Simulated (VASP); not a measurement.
# Which native defect does TiAs form most easily?, part 2 of 6

Wanted: a map of the native defects of TiAs, all in one supercell and at one level. The start is a cell from a database of measured crystal structures.

VASP 6.6.1, plane waves and PAW; the level of theory is named at each step.

Still holding for the runs below: The k-mesh is coarse for a metal.

So far. Step 2 (The host at zero pressure): The run ended after 10 ionic steps, 0.372 eV below its first step, once forces and stress met EDIFFG = -0.02. The relaxed cell has a = 3.598, c = 11.961 Å (conventional setting).

The database entry behind the starting cell differs from later determinations by our own check (an axis about 2.0 % long against later determinations), so it need not match the best structure at ambient conditions.

**3. Relax the host again, on a new basis**

Level of this step: PBEsol; plane waves and PAW (As, Ti) (VASP).

The volume changed by more than 5 %, so the plane waves of the start no longer fit; a second relaxation removes that error.

Contents of INCAR:

```
SYSTEM = TiAs
PREC = Accurate
ENCUT = 350
EDIFF = 1E-06
NELM = 120
ISMEAR = 0
SIGMA = 0.05
LREAL = .FALSE.
ALGO = Normal
GGA = PS
NBANDS = 26
LASPH = .TRUE.
LORBIT = 11
LWAVE = .FALSE.
LCHARG = .FALSE.
KPAR = 8
IBRION = 2
NSW = 30
ISIF = 3
EDIFFG = -0.02
POTIM = 0.4
```

Contents of POSCAR:

```
TiAs
1.0
    3.5984022530      0.0000000000      0.0000000000
   -1.7992011265      3.1163077641      0.0000000000
    0.0000000000      0.0000000000     11.9612722151
As Ti
4 4
Direct
    0.6666666667      0.3333333333      0.2500000000
    0.3333333333      0.6666666667      0.7500000000
    0.0000000000      0.0000000000      0.5000000000
    0.0000000000      0.0000000000      0.0000000000
    0.6666666667      0.3333333333      0.8826302581
    0.3333333333      0.6666666667      0.3826302581
    0.6666666667      0.3333333333      0.6173697419
    0.3333333333      0.6666666667      0.1173697419
```

Contents of KPOINTS:

```
Automatic mesh
0
Gamma
6 6 2
0 0 0
```

The projector-augmented-wave data sets are As and Ti (PBE family, release 64).

On the command line:

```sh
> mpirun -np 8 vasp_std
```

What it wrote:

```text
[banner, memory and clock lines left out]
running    8 mpi-ranks, on    1 nodes
 distrk:  each k-point on    1 cores,    8 groups
 distr:  one band on    1 cores,    1 groups

 POSCAR found type information on POSCAR AsTi
 POSCAR found :  2 types and       8 ions
 [... a notice as in an earlier step ...]

 [... a notice as in an earlier step ...]

 LDA part: xc-table for (Slater+PW92), standard interpolation
 POSCAR, INCAR and KPOINTS ok, starting setup
 FFT: planning ... GRIDC
 FFT: planning ... GRID_SOFT
 FFT: planning ... GRID
 WAVECAR not read
 entering main loop
       N       E                     dE             d eps       ncg     rms          rms(c)
DAV:   1     0.174016371511E+03    0.17402E+03   -0.10094E+04   728   0.897E+02
DAV:   2    -0.362103836811E+02   -0.21023E+03   -0.20117E+03   728   0.227E+02
DAV:   3    -0.691684053181E+02   -0.32958E+02   -0.32499E+02  1086   0.848E+01
DAV:   4    -0.701745753392E+02   -0.10062E+01   -0.10014E+01   968   0.155E+01
DAV:   5    -0.701953963728E+02   -0.20821E-01   -0.20801E-01  1008   0.207E+00    0.306E+01
DAV:   6    -0.617981225742E+02    0.83973E+01   -0.61007E+01   978   0.432E+01    0.638E+00
DAV:   7    -0.614803085179E+02    0.31781E+00   -0.49710E+00  1054   0.140E+01    0.621E+00
DAV:   8    -0.613597433267E+02    0.12057E+00   -0.88562E-01   922   0.583E+00    0.103E+00
DAV:   9    -0.613506275020E+02    0.91158E-02   -0.57170E-02  1028   0.158E+00    0.373E-01
DAV:  10    -0.613505264805E+02    0.10102E-03   -0.48306E-03   996   0.314E-01    0.106E-01
DAV:  11    -0.613503817171E+02    0.14476E-03   -0.92000E-04   996   0.158E-01    0.555E-02
DAV:  12    -0.613503883512E+02   -0.66340E-05   -0.33558E-04   980   0.107E-01    0.297E-02
DAV:  13    -0.613503811918E+02    0.71594E-05   -0.85078E-05   986   0.499E-02    0.979E-03
DAV:  14    -0.613503791710E+02    0.20208E-05   -0.65050E-06   944   0.143E-02    0.367E-03
DAV:  15    -0.613503785293E+02    0.64165E-06   -0.37303E-06   696   0.845E-03
   1 F= -.61350379E+02 E0= -.61348536E+02  d E =-.613504E+02
 curvature:   0.00 expect dE= 0.000E+00 dE for cont linesearch  0.000E+00
 trial: gam= 0.00000 g(F)=  0.126E-04 g(S)=  0.339E-05 ort = 0.000E+00 (trialstep = 0.100E+01)
 search vector abs. value=  0.160E-04
 reached required accuracy - stopping structural energy minimisation
```

Elapsed: 12 s, on 8 MPI ranks of Intel Xeon Platinum 8259CL at 2.50GHz (Skylake/Cascade Lake), shared host; peak memory 1.8 GiB.

From OUTCAR (step 3):

```text
  LATTYP: Found a hexagonal cell.
 ALAT       =     3.5984022530
 C/A-ratio  =     3.3240508910

 Found     14 irreducible k-points:

   ENCUT  =  350.0 eV  25.72 Ry    5.07 a.u.   5.49  5.49 18.25*2*pi/ulx,y,z

   NELECT =      36.0000    total number of electrons

 E-fermi :   5.3426

 k-point     2 :       0.1667    0.0000    0.0000
  band No.  band energies     occupation
    ...
     14       3.5992      2.00000
     15       3.9566      2.00000
     16       4.4069      2.00000
     17       4.5413      2.00000
     18       5.1609      2.00000
     19       5.4532      0.00176
     20       5.6978      0.00000
     21       5.7115      0.00000
     22       5.8178      0.00000
     23       6.4706      0.00000
    ...

 k-point     3 :       0.3333   -0.0000    0.0000
  band No.  band energies     occupation
    ...
     14       3.0251      2.00000
     15       3.3653      2.00000
     16       3.9798      2.00000
     17       4.0391      2.00000
     18       4.6610      2.00000
     19       5.6998      0.00000
     20       5.9370      0.00000
     21       6.1180      0.00000
     22       6.1587      0.00000
     23       6.5999      0.00000
    ...

  Total        0.0114388      0.0114388      0.0210182      0.0000000      0.0000000      0.0000000
  in kB        0.1366352      0.1366352      0.2510608      0.0000000      0.0000000      0.0000000
  external PRESSURE =       0.1747771 kB  Pullay stress =       0.0000000 kB

  energy-cutoff  :      350.00
  volume of cell :      134.13
      direct lattice vectors                 reciprocal lattice vectors
     3.598402253  0.000000000  0.000000000     0.277901115  0.160446284  0.000000000
    -1.799201127  3.116307764  0.000000000     0.000000000  0.320892568  0.000000000
     0.000000000  0.000000000 11.961272215     0.000000000  0.000000000  0.083603147

 POSITION                                       TOTAL-FORCE (eV/Angst)
 -----------------------------------------------------------------------------------
      1.79920      1.03877      2.99032        -0.000000      0.000000      0.000000
     -0.00000      2.07754      8.97095         0.000000     -0.000000      0.000000
      0.00000      0.00000      5.98064         0.000000      0.000000      0.000000
      0.00000      0.00000      0.00000         0.000000      0.000000      0.000000
      1.79920      1.03877     10.55738        -0.000000     -0.000000      0.009036
     -0.00000      2.07754      4.57674         0.000000      0.000000      0.009036
      1.79920      1.03877      7.38453         0.000000     -0.000000     -0.009036
     -0.00000      2.07754      1.40389         0.000000      0.000000     -0.009036
 -----------------------------------------------------------------------------------
    total drift:                                0.000000      0.000000      0.000000

  FREE ENERGIE OF THE ION-ELECTRON SYSTEM (eV)
  ---------------------------------------------------
  free  energy   TOTEN  =       -61.3503785293 eV

  energy  without entropy=      -61.3466943771  energy(sigma->0) =      -61.34853645

 total charge
# of ion       s       p       d       tot
------------------------------------------
    1        1.213   1.610   0.045   2.868
    2        1.213   1.610   0.045   2.868
    3        1.216   1.700   0.064   2.979
    4        1.216   1.700   0.064   2.979
    5        0.402   0.615   2.602   3.619
    6        0.402   0.615   2.602   3.619
    7        0.402   0.615   2.602   3.619
    8        0.402   0.615   2.602   3.619
--------------------------------------------------
tot          6.465   9.081  10.624  26.170

[... 6 parts as in an earlier step ...]

[... 6 further parts left out ...]
```

Little changed from the start: no atom moved by 0.005 Å and no cell edge by 0.1 %.

This step gave:

| Quantity | Value |
| --- | --- |
| electronic cycles | 15 |
| free energy (TOTEN) | -61.3504 eV |
| energy at zero smearing | -61.3485 eV |

The start already met the threshold, so nothing moved.

**4. The perfect supercell**

System of this step: TiAs. Symmetry: P6_3/mmc, No. 194, hexagonal system. Conventional cell: a = 3.598 Å, b = 3.598 Å, c = 11.961 Å, α = 90.00°, β = 90.00°, γ = 120.00°. Nearest to As lie 6 Ti at 2.61 Å. As has 6 Ti at 2.51 Å nearest. Nearest to Ti lie 6 As at 2.51 to 2.61 Å. Farther neighbours are not listed.

The same cell, mesh and cutoff without the defect give the energy to subtract and, in a gapped host, the band edges to count from, so that most errors cancel.

Contents of INCAR:

```
SYSTEM = TiAs
PREC = Normal
ENCUT = 300
EDIFF = 1E-05
NELM = 120
ISMEAR = 1
SIGMA = 0.2
LREAL = Auto
ALGO = Fast
GGA = PS
NBANDS = 96
LASPH = .TRUE.
LORBIT = 11
LWAVE = .FALSE.
LCHARG = .FALSE.
KPAR = 4
NCORE = 2
```

Contents of POSCAR:

```
TiAs
1.0
    7.1968045060      0.0000000000      0.0000000000
   -3.5984022530      6.2326155282      0.0000000000
    0.0000000000      0.0000000000     11.9612722151
As Ti
16 16
Direct
    0.3333333334      0.1666666666      0.2500000000
    0.3333333334      0.6666666666      0.2500000000
    0.8333333334      0.1666666666      0.2500000000
    0.8333333334      0.6666666666      0.2500000000
    0.1666666666      0.3333333334      0.7500000000
    0.1666666666      0.8333333333      0.7500000000
    0.6666666666      0.3333333334      0.7500000000
    0.6666666666      0.8333333333      0.7500000000
    0.0000000000      0.0000000000      0.5000000000
    0.0000000000      0.5000000000      0.5000000000
    0.5000000000      0.0000000000      0.5000000000
    0.5000000000      0.5000000000      0.5000000000
    0.0000000000      0.0000000000      0.0000000000
    0.0000000000      0.5000000000      0.0000000000
    0.5000000000      0.0000000000      0.0000000000
    0.5000000000      0.5000000000      0.0000000000
    0.3333333334      0.1666666666      0.8826302581
    0.3333333334      0.6666666666      0.8826302581
    0.8333333334      0.1666666666      0.8826302581
    0.8333333334      0.6666666666      0.8826302581
    0.1666666666      0.3333333334      0.3826302581
    0.1666666666      0.8333333333      0.3826302581
    0.6666666666      0.3333333334      0.3826302581
    0.6666666666      0.8333333333      0.3826302581
    0.3333333334      0.1666666666      0.6173697419
    0.3333333334      0.6666666666      0.6173697419
    0.8333333334      0.1666666666      0.6173697419
    0.8333333334      0.6666666666      0.6173697419
    0.1666666666      0.3333333334      0.1173697419
    0.1666666666      0.8333333333      0.1173697419
    0.6666666666      0.3333333334      0.1173697419
    0.6666666666      0.8333333333      0.1173697419
```

Contents of KPOINTS:

```
Automatic mesh
0
Gamma
4 4 2
0 0 0
```

On the command line:

```sh
> mpirun -np 8 vasp_std
```

What it wrote:

```text
[banner, memory and clock lines left out]
running    8 mpi-ranks, on    1 nodes
 distrk:  each k-point on    2 cores,    4 groups
 distr:  one band on    2 cores,    1 groups

 POSCAR found type information on POSCAR AsTi
 POSCAR found :  2 types and      32 ions
 [... a notice as in an earlier step ...]

 LDA part: xc-table for (Slater+PW92), standard interpolation
 POSCAR, INCAR and KPOINTS ok, starting setup
 FFT: planning ... GRIDC
 FFT: planning ... GRID_SOFT
 FFT: planning ... GRID
 WAVECAR not read
 entering main loop
       N       E                     dE             d eps       ncg     rms          rms(c)
DAV:   1     0.755236734882E+03    0.75524E+03   -0.34426E+04  1536   0.849E+02
DAV:   2    -0.107171569264E+03   -0.86241E+03   -0.82691E+03  1536   0.251E+02
DAV:   3    -0.272176603531E+03   -0.16501E+03   -0.16095E+03  2160   0.103E+02
DAV:   4    -0.280323233139E+03   -0.81466E+01   -0.80652E+01  1992   0.248E+01
DAV:   5    -0.280479040049E+03   -0.15581E+00   -0.15527E+00  1928   0.340E+00    0.611E+01
RMM:   6    -0.241750178522E+03    0.38729E+02   -0.19104E+02  1551   0.452E+01    0.773E+00
RMM:   7    -0.246596623923E+03   -0.48464E+01   -0.57811E+01  1757   0.148E+01    0.115E+01
RMM:   8    -0.246994817884E+03   -0.39819E+00   -0.67209E+00  1916   0.628E+00    0.976E+00
RMM:   9    -0.249474312466E+03   -0.24795E+01   -0.67945E+00  1890   0.601E+00    0.110E+01
RMM:  10    -0.258531204227E+03   -0.90569E+01   -0.20138E+02  2928   0.440E+01    0.280E+01
RMM:  11    -0.246306551705E+03    0.12225E+02   -0.32555E+01  2252   0.170E+01    0.114E+01
RMM:  12    -0.246137502291E+03    0.16905E+00   -0.64002E-01  1777   0.201E+00    0.108E+01
RMM:  13    -0.245698993750E+03    0.43851E+00   -0.91872E-01  1980   0.235E+00    0.746E+00
RMM:  14    -0.245747041984E+03   -0.48048E-01   -0.70604E-02  1908   0.678E-01    0.662E+00
RMM:  15    -0.245517602697E+03    0.22944E+00   -0.36594E-01  2279   0.179E+00    0.414E+00
RMM:  16    -0.245438458239E+03    0.79144E-01   -0.76625E-02  1861   0.842E-01    0.304E+00
RMM:  17    -0.245367942342E+03    0.70516E-01   -0.21561E-01  2201   0.106E+00    0.185E+00
RMM:  18    -0.245346648707E+03    0.21294E-01   -0.41295E-02  1863   0.577E-01    0.121E+00
RMM:  19    -0.245346401234E+03    0.24747E-03   -0.14965E-02  1943   0.198E-01    0.123E+00
RMM:  20    -0.245337957697E+03    0.84435E-02   -0.18996E-02  2061   0.434E-01    0.678E-01
RMM:  21    -0.245334207260E+03    0.37504E-02   -0.16709E-02  2077   0.339E-01    0.221E-01
RMM:  22    -0.245333920437E+03    0.28682E-03   -0.39371E-03  1921   0.136E-01    0.824E-02
RMM:  23    -0.245333949553E+03   -0.29116E-04   -0.77480E-04  1897   0.515E-02    0.533E-02
RMM:  24    -0.245333938970E+03    0.10583E-04   -0.82980E-05  1677   0.196E-02    0.378E-02
RMM:  25    -0.245333911045E+03    0.27924E-04   -0.66618E-05  1668   0.231E-02    0.217E-02
RMM:  26    -0.245333905539E+03    0.55063E-05   -0.74125E-05  1653   0.156E-02
   1 F= -.24533391E+03 E0= -.24532297E+03  d E =-.328038E-01
```

Run time: 54 s. Hardware: 8 MPI ranks; peak memory 1.7 GiB; 5.7 min of CPU time.

OUTCAR, selected parts (step 4):

```text
  LATTYP: Found a hexagonal cell.
 ALAT       =     7.1968045060
 C/A-ratio  =     1.6620254455

 Found      8 irreducible k-points:

   k-points           NKPTS =      8   k-points in BZ     NKDIM =      8   number of bands    NBANDS=     96

   dimension x,y,z NGX =    30 NGY =   30 NGZ =   54
   dimension x,y,z NGXF=    60 NGYF=   60 NGZF=  108

   ENCUT  =  300.0 eV  22.05 Ry    4.70 a.u.  10.16 10.16 16.89*2*pi/ulx,y,z

   NELECT =     144.0000    total number of electrons

 E-fermi :   5.3843

 k-point     1 :       0.0000    0.0000    0.0000
  band No.  band energies     occupation
    ...
     68       4.5672      2.00000
     69       5.0714      2.04945
     70       5.0714      2.04945
     71       5.1752      2.05843
     72       5.1752      2.05843
     73       5.7085     -0.04420
     74       5.7085     -0.04420
     75       5.7085     -0.04420
     76       5.7607     -0.02297
     77       5.7607     -0.02297
    ...

 k-point     2 :       0.2500    0.0000    0.0000
  band No.  band energies     occupation
    ...
     69       4.7805      2.00017
     70       4.8296      2.00063
     71       4.8296      2.00063
     72       5.3185      1.52472
     73       5.3434      1.33839
     74       5.7018     -0.04730
     75       5.7102     -0.04340
     76       5.7549     -0.02495
     77       5.8238     -0.00803
     78       5.9645     -0.00032
    ...

  Total       -0.0219996     -0.0219996      0.2669213     -0.0000000     -0.0000000      0.0000000
  in kB       -0.0656959     -0.0656959      0.7970882     -0.0000000     -0.0000000      0.0000000
  external PRESSURE =       0.2218988 kB  Pullay stress =       0.0000000 kB

  energy-cutoff  :      300.00
  volume of cell :      536.52
      direct lattice vectors                 reciprocal lattice vectors
     7.196804506  0.000000000  0.000000000     0.138950558  0.080223142  0.000000000
    -3.598402253  6.232615528  0.000000000     0.000000000  0.160446284  0.000000000
     0.000000000  0.000000000 11.961272215     0.000000000  0.000000000  0.083603147

 POSITION                                       TOTAL-FORCE (eV/Angst)
 -----------------------------------------------------------------------------------
      1.79920      1.03877      2.99032         0.000000     -0.000000      0.000000
      0.00000      4.15508      2.99032         0.000000     -0.000000      0.000000
      5.39760      1.03877      2.99032         0.000000     -0.000000      0.000000
      3.59840      4.15508      2.99032         0.000000     -0.000000      0.000000
     -0.00000      2.07754      8.97095        -0.000000      0.000000      0.000000
     -1.79920      5.19385      8.97095        -0.000000     -0.000000      0.000000
      3.59840      2.07754      8.97095        -0.000000      0.000000      0.000000
      1.79920      5.19385      8.97095        -0.000000      0.000000      0.000000
      0.00000      0.00000      5.98064         0.000000      0.000000      0.000000
     -1.79920      3.11631      5.98064         0.000000      0.000000      0.000000
      3.59840      0.00000      5.98064         0.000000      0.000000      0.000000
      1.79920      3.11631      5.98064         0.000000      0.000000      0.000000
      0.00000      0.00000      0.00000         0.000000      0.000000      0.000000
     -1.79920      3.11631      0.00000         0.000000      0.000000      0.000000
      3.59840      0.00000      0.00000         0.000000      0.000000      0.000000
      1.79920      3.11631      0.00000         0.000000      0.000000      0.000000
      1.79920      1.03877     10.55738         0.000000      0.000000      0.070822
      0.00000      4.15508     10.55738         0.000000     -0.000000      0.070822
      5.39760      1.03877     10.55738         0.000000     -0.000000      0.070822
      3.59840      4.15508     10.55738         0.000000      0.000000      0.070822
     -0.00000      2.07754      4.57674         0.000000     -0.000000      0.070822
     -1.79920      5.19385      4.57674        -0.000000      0.000000      0.070822
      3.59840      2.07754      4.57674         0.000000      0.000000      0.070822
      1.79920      5.19385      4.57674         0.000000      0.000000      0.070822
      1.79920      1.03877      7.38453         0.000000     -0.000000     -0.070822
      0.00000      4.15508      7.38453         0.000000      0.000000     -0.070822
      5.39760      1.03877      7.38453         0.000000     -0.000000     -0.070822
      3.59840      4.15508      7.38453         0.000000     -0.000000     -0.070822
     -0.00000      2.07754      1.40389        -0.000000      0.000000     -0.070822
     -1.79920      5.19385      1.40389         0.000000      0.000000     -0.070822
      3.59840      2.07754      1.40389        -0.000000      0.000000     -0.070822
      1.79920      5.19385      1.40389         0.000000      0.000000     -0.070822
 -----------------------------------------------------------------------------------
    total drift:                               -0.000000      0.000000      0.000000

  FREE ENERGIE OF THE ION-ELECTRON SYSTEM (eV)
  ---------------------------------------------------
  free  energy   TOTEN  =      -245.3339055390 eV

  energy  without entropy=     -245.3011016993  energy(sigma->0) =     -245.32297093

 total charge
# of ion       s       p       d       tot
------------------------------------------
    1        1.213   1.610   0.045   2.868
    2        1.213   1.610   0.045   2.868
    3        1.213   1.610   0.045   2.868
    4        1.213   1.610   0.045   2.868
    5        1.213   1.610   0.045   2.868
    6        1.213   1.610   0.045   2.868
    7        1.213   1.610   0.045   2.868
    8        1.213   1.610   0.045   2.868
    9        1.216   1.698   0.064   2.979
   10        1.216   1.698   0.064   2.979
   11        1.216   1.698   0.064   2.979
   12        1.216   1.698   0.064   2.979
   13        1.216   1.698   0.064   2.979
   14        1.216   1.698   0.064   2.979
   15        1.216   1.698   0.064   2.979
   16        1.216   1.698   0.064   2.979
   17        0.401   0.615   2.604   3.621
   18        0.401   0.615   2.604   3.621
   19        0.401   0.615   2.604   3.621
   20        0.401   0.615   2.604   3.621
   21        0.401   0.615   2.604   3.621
   22        0.401   0.615   2.604   3.621
   23        0.401   0.615   2.604   3.621
   24        0.401   0.615   2.604   3.621
   25        0.401   0.615   2.604   3.621
   26        0.401   0.615   2.604   3.621
   27        0.401   0.615   2.604   3.621
   28        0.401   0.615   2.604   3.621
   29        0.401   0.615   2.604   3.621
   30        0.401   0.615   2.604   3.621
   31        0.401   0.615   2.604   3.621
   32        0.401   0.615   2.604   3.621
--------------------------------------------------
tot         25.857  36.298  42.542 104.697

[... 2 parts as in an earlier step ...]

[... 7 further parts left out ...]
```

This step gave:

```yaml
electronic_cycles: 26
electrons: 144
free_energy_toten: -245.3339 eV
energy_at_zero_smearing: -245.3230 eV
fermi_energy: 5.384 eV
```

Force (size) by element, in eV/Å:

```
element  atoms    mean  spread (r.m.s.)   least  largest
     As     16  0.0000           0.0000  0.0000   0.0000
     Ti     16  0.0708           0.0000  0.0708   0.0708
```

The atoms with the largest values:

```
atom        x, y, z (Å)             force (eV/Å)
Ti32   1.80, 5.19, 1.40  0.0000, 0.0000, -0.0708
Ti30  -1.80, 5.19, 1.40  0.0000, 0.0000, -0.0708
Ti29   0.00, 2.08, 1.40  0.0000, 0.0000, -0.0708
Ti28   3.60, 4.16, 7.38  0.0000, 0.0000, -0.0708
Ti27   5.40, 1.04, 7.38  0.0000, 0.0000, -0.0708
Ti26   0.00, 4.16, 7.38  0.0000, 0.0000, -0.0708
Ti25   1.80, 1.04, 7.38  0.0000, 0.0000, -0.0708
Ti24   1.80, 5.19, 4.58   0.0000, 0.0000, 0.0708
```

The host is treated as a metal, as its relaxation found a gap under 0.3 eV or none, and only the neutral defect is run.

(Part 2 of 6 ends here.)

[Lines on the potential files, build, host, timing and source positions are cut from VASP's logs without a mark.]

[Logs are printed without paths, hosts, clocks, repeated set-up lines and the standing remarks that a program may print on its own settings, such as how far it seeks lower states.]

[Hosts, paths, dates, database ids (printed as entryN), source tags and the programs' standing remarks are cut or masked in the printed files.]

[Runs that stopped without an error message from VASP are left out.]

[In band tables of VASP the shares of atoms and orbitals are scaled to a sum of 1 inside the atoms' spheres.]
